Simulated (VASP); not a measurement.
# Ta2O5 (I-42m) in VASP: notebook, part 2 of 2

VASP 6.6.1. Earlier steps stand in the parts before.

### Step 3. Single point, PBEsol (atoms displaced along a vibrational mode, the cell strained)

INCAR

```
SYSTEM = Ta2O5
PREC = Accurate
ENCUT = 520
EDIFF = 1E-6
ISMEAR = 0
SIGMA = 0.05
LREAL = .False.
LASPH = .True.
NELM = 100
ALGO = Normal
ISIF = 2
LWAVE = .False.
LCHARG = .True.
GGA = PS
LELF = .True.
LVHAR = .True.
NBANDS = 35
```

KPOINTS

```
regular mesh
0
Gamma
  8 8 8
  0 0 0
```

POSCAR

```
Ta2O5
1.0
   -2.7253366840      2.7253366840      4.7884217886
    2.7253366840     -2.7253366840      4.7884217886
    2.7253366840      2.7253366840     -4.7884217886
Ta O
2 5
Direct
    0.1967529825      0.1967529825      0.0000000000
    0.8032470175      0.8032470175      0.0000000000
    0.0000000000      0.0000000000      0.0000000000
    0.4918875552     -0.0249723018      0.0000000000
   -0.0249723018      0.4918875552      0.0000000000
    0.0249723018      0.0249723018      0.5168598571
    0.5081124448      0.5081124448      0.4831401429
```

Potentials or basis: VASP PAW PBE potentials, release 64 (Ta_pv, O).

Started as:

```sh
$ cat potpaw_PBE.64/Ta_pv/POTCAR potpaw_PBE.64/O/POTCAR > POTCAR
$ mpirun -np 1 vasp_std > vasp.out
```

It took 4.6 min on 1 thread of AMD EPYC 9R45 (Zen 5), shared host; peak memory 0.42 GiB.

Results (log left out):

* Free energy: -69.5380 eV
* Pressure: -12.2 GPa
* Largest force: 2.007 eV/Å
* Band gap on the k mesh: 1.54 eV

Forces in eV/Å, atoms in the order of the input:
```
Ta   0.000  0.000  2.007
Ta   0.000  0.000 -2.007
O    0.000  0.000  0.000
O   -0.081  0.081  0.160
O    0.081 -0.081  0.160
O    0.081  0.081 -0.160
O   -0.081 -0.081 -0.160
```

Stress tensor (GPa, compression positive):
```
-16.74   0.00   0.00
  0.00 -16.74   0.00
  0.00   0.00  -3.18
```

Levels at points of the mesh, in eV from the valence-band top:
```csv
k point,band 22,band 23,band 24,band 25,band 26,band 27,band 28,band 29,band 30,band 31
"(0.00, 0.00, 0.00)",-1.84,-1.40,-1.07,-1.07,0.00,1.54,2.03,2.03,2.86,4.10
"(0.50, 0.00, 0.00)",-2.39,-2.11,-1.72,-0.66,-0.66,2.59,2.93,3.65,3.73,4.13
"(0.50, 0.50, 0.00)",-2.18,-2.10,-2.08,-1.68,-1.58,1.99,3.69,3.79,4.08,4.15
"(0.50, 0.50, 0.50)",-2.05,-1.37,-1.06,-1.06,0.00,1.65,3.62,3.62,4.42,4.42
```

Caveat: the cell differs from its parent crystal (atoms displaced along a vibrational mode, the cell strained); the stress differs along the axes, from -17 to -3 GPa; the PAW data sets were made with another functional, which shifts forces and pressure a little; spin-orbit coupling is left out, which moves the levels of the heavy elements. A k mesh can miss the band edges.

### Step 4. Single point, PBEsol (atoms displaced along a vibrational mode, the cell strained)

INCAR

```
PREC = Accurate ; ENCUT = 700
EDIFF = 1E-6 ; ISMEAR = 0
SIGMA = 0.05 ; LREAL = False
LASPH = True ; NELM = 120
ALGO = Normal ; ISIF = 2
LWAVE = False ; LCHARG = False
GGA = PS ; NBANDS = 37
GGA_COMPAT = False
```

KPOINTS

```
Automatic mesh
0
Gamma
  8 8 8
```

POSCAR

```
Ta2O5
1.0
   -2.5505482640      2.5505482640      4.7884217886
    2.5505482640     -2.5505482640      4.7884217886
    2.5505482640      2.5505482640     -4.7884217886
Ta O
2 5
Direct
    0.1967529825      0.1967529825      0.0000000000
    0.8032470175      0.8032470175      0.0000000000
    0.0000000000      0.0000000000      0.0000000000
    0.4837703469     -0.0499592674      0.0000000000
   -0.0499592674      0.4837703469      0.0000000000
    0.0499592674      0.0499592674      0.5337296143
    0.5162296531      0.5162296531      0.4662703857
```

Potentials or basis: VASP PAW PBE potentials, release 64 (Ta_sv_GW, O).

Started as:

```sh
$ cat potpaw_PBE.64/Ta_sv_GW/POTCAR potpaw_PBE.64/O/POTCAR > POTCAR
$ mpirun -np 1 vasp_std > vasp.out
```

OUTCAR:

```text
PREC = Accurate
   ENCUT = 700
   EDIFF = 1E-6
   ISMEAR = 0
   LREAL = False
   LASPH = True
   NELM = 120
   ISIF = 2
   GGA = PS

 ion  position               nearest neighbor table
   1  0.197  0.197  0.000-   6 1.87   7 1.87   3 1.88   4 1.93   5 1.93
   2  0.803  0.803  0.000-   4 1.87   5 1.87   3 1.88   6 1.93   7 1.93
   3  0.000  0.000  0.000-   1 1.88   2 1.88
   4  0.484  0.950  0.000-   2 1.87   1 1.93
   5  0.950  0.484  0.000-   2 1.87   1 1.93
   6  0.050  0.050  0.534-   1 1.87   2 1.93
   7  0.516  0.516  0.466-   1 1.87   2 1.93

[... 1169 lines left out ...]
  -------------------------------------------------------------------------------------
  Total        3.7230751      3.7230751      2.2440827      0.0000000      0.0000000      0.0000000
  in kB       47.8732478     47.8732478     28.8555901      0.0000000      0.0000000      0.0000000
  external PRESSURE =      41.5340286 kB  Pullay stress =       0.0000000 kB

 VOLUME and BASIS-vectors are now :
 -----------------------------------------------------------------------------
  energy-cutoff  :      700.00
  volume of cell :      124.60
      direct lattice vectors                 reciprocal lattice vectors
    -2.550548264  2.550548264  4.788421789     0.000000000  0.196036282  0.104418537
     2.550548264 -2.550548264  4.788421789     0.196036282  0.000000000  0.104418537
     2.550548264  2.550548264 -4.788421789     0.196036282  0.196036282  0.000000000

 POSITION                                       TOTAL-FORCE (eV/Angst)
 -----------------------------------------------------------------------------------
      0.00000      0.00000      1.88427         0.000000      0.000000      0.003510
      0.00000      0.00000      7.69257         0.000000      0.000000     -0.003510
      0.00000      0.00000      0.00000         0.000000      0.000000     -0.000000
      1.18925     -1.18925      6.86569        -0.133502      0.133502     -0.462191
     -1.18925      1.18925      6.86569         0.133502     -0.133502     -0.462191
      1.36130      1.36130     -2.07727         0.133502      0.133502      0.462191
      1.18925      1.18925      2.71115        -0.133502     -0.133502      0.462191
 -----------------------------------------------------------------------------------
    total drift:                               -0.000000     -0.000000     -0.000000

  FREE ENERGIE OF THE ION-ELECTRON SYSTEM (eV)
  ---------------------------------------------------
  free  energy   TOTEN  =       -75.5639283873 eV

  energy  without entropy=      -75.5639283873  energy(sigma->0) =      -75.56392839
```

It took 12 min on 1 thread of Intel Xeon Platinum 8375C at 2.90GHz (Ice Lake), shared host; peak memory 0.63 GiB.

Results:

* Free energy: -75.5639 eV
* Pressure: 4.2 GPa
* Largest force: 0.499 eV/Å
* Band gap on the k mesh: 2.23 eV (least direct gap 2.26 eV)

Forces in eV/Å, atoms in the order of the input:
```
Ta   0.000  0.000  0.004
Ta   0.000  0.000 -0.004
O    0.000  0.000  0.000
O   -0.134  0.134 -0.462
O    0.134 -0.134 -0.462
O    0.134  0.134  0.462
O   -0.134 -0.134  0.462
```

Stress tensor (GPa, compression positive):
```
4.79 0.00 0.00
0.00 4.79 0.00
0.00 0.00 2.89
```

Caveat: the cell differs from its parent crystal (atoms displaced along a vibrational mode, the cell strained); the cell stands under pressure; the PAW data sets were made with another functional, which shifts forces and pressure a little; spin-orbit coupling is left out, which moves the levels of the heavy elements. A k mesh can miss the band edges.

### Step 5. The runs side by side

| potentials or basis | cell | cutoff (eV) | gap on the mesh (eV) | pressure (GPa) | largest force (eV/Å) |
| --- | --- | --- | --- | --- | --- |
| VASP PAW PBE potentials, release 64 (Ta_pv, O) | a = 6.147 Å, angles 127.4, 127.4, 77.7°, 7 atoms, atomic positions A | 520 | 1.99 | -18.3 | 3.53 |
| VASP PAW PBE potentials, release 64 (Ta_pv, O) | a = 6.147 Å, angles 127.4, 127.4, 77.7°, 7 atoms, atomic positions B | 520 | 1.54 | -12.2 | 2.01 |
| VASP PAW PBE potentials, release 64 (Ta_sv_GW, O) | a = 5.995 Å, angles 129.6, 129.6, 74.0°, 7 atoms, atomic positions C | 700 | 2.23 | 4.2 | 0.50 |

Alike in all rows: task single point; level PBEsol; no spin polarisation; k mesh 8 × 8 × 8; smearing gaussian 0.05 eV.

Caveats: the PAW data sets were made with another functional, which shifts forces and pressure a little; spin-orbit coupling is left out, which moves the levels of the heavy elements; the stress differs along the axes, from -24 to -7 GPa (at least some runs); the stress differs along the axes, from -17 to -3 GPa (at least some runs); the cell stands under pressure (at least some runs).

Total energies depend on the potentials used, so only differences within one code and one set of settings carry meaning.
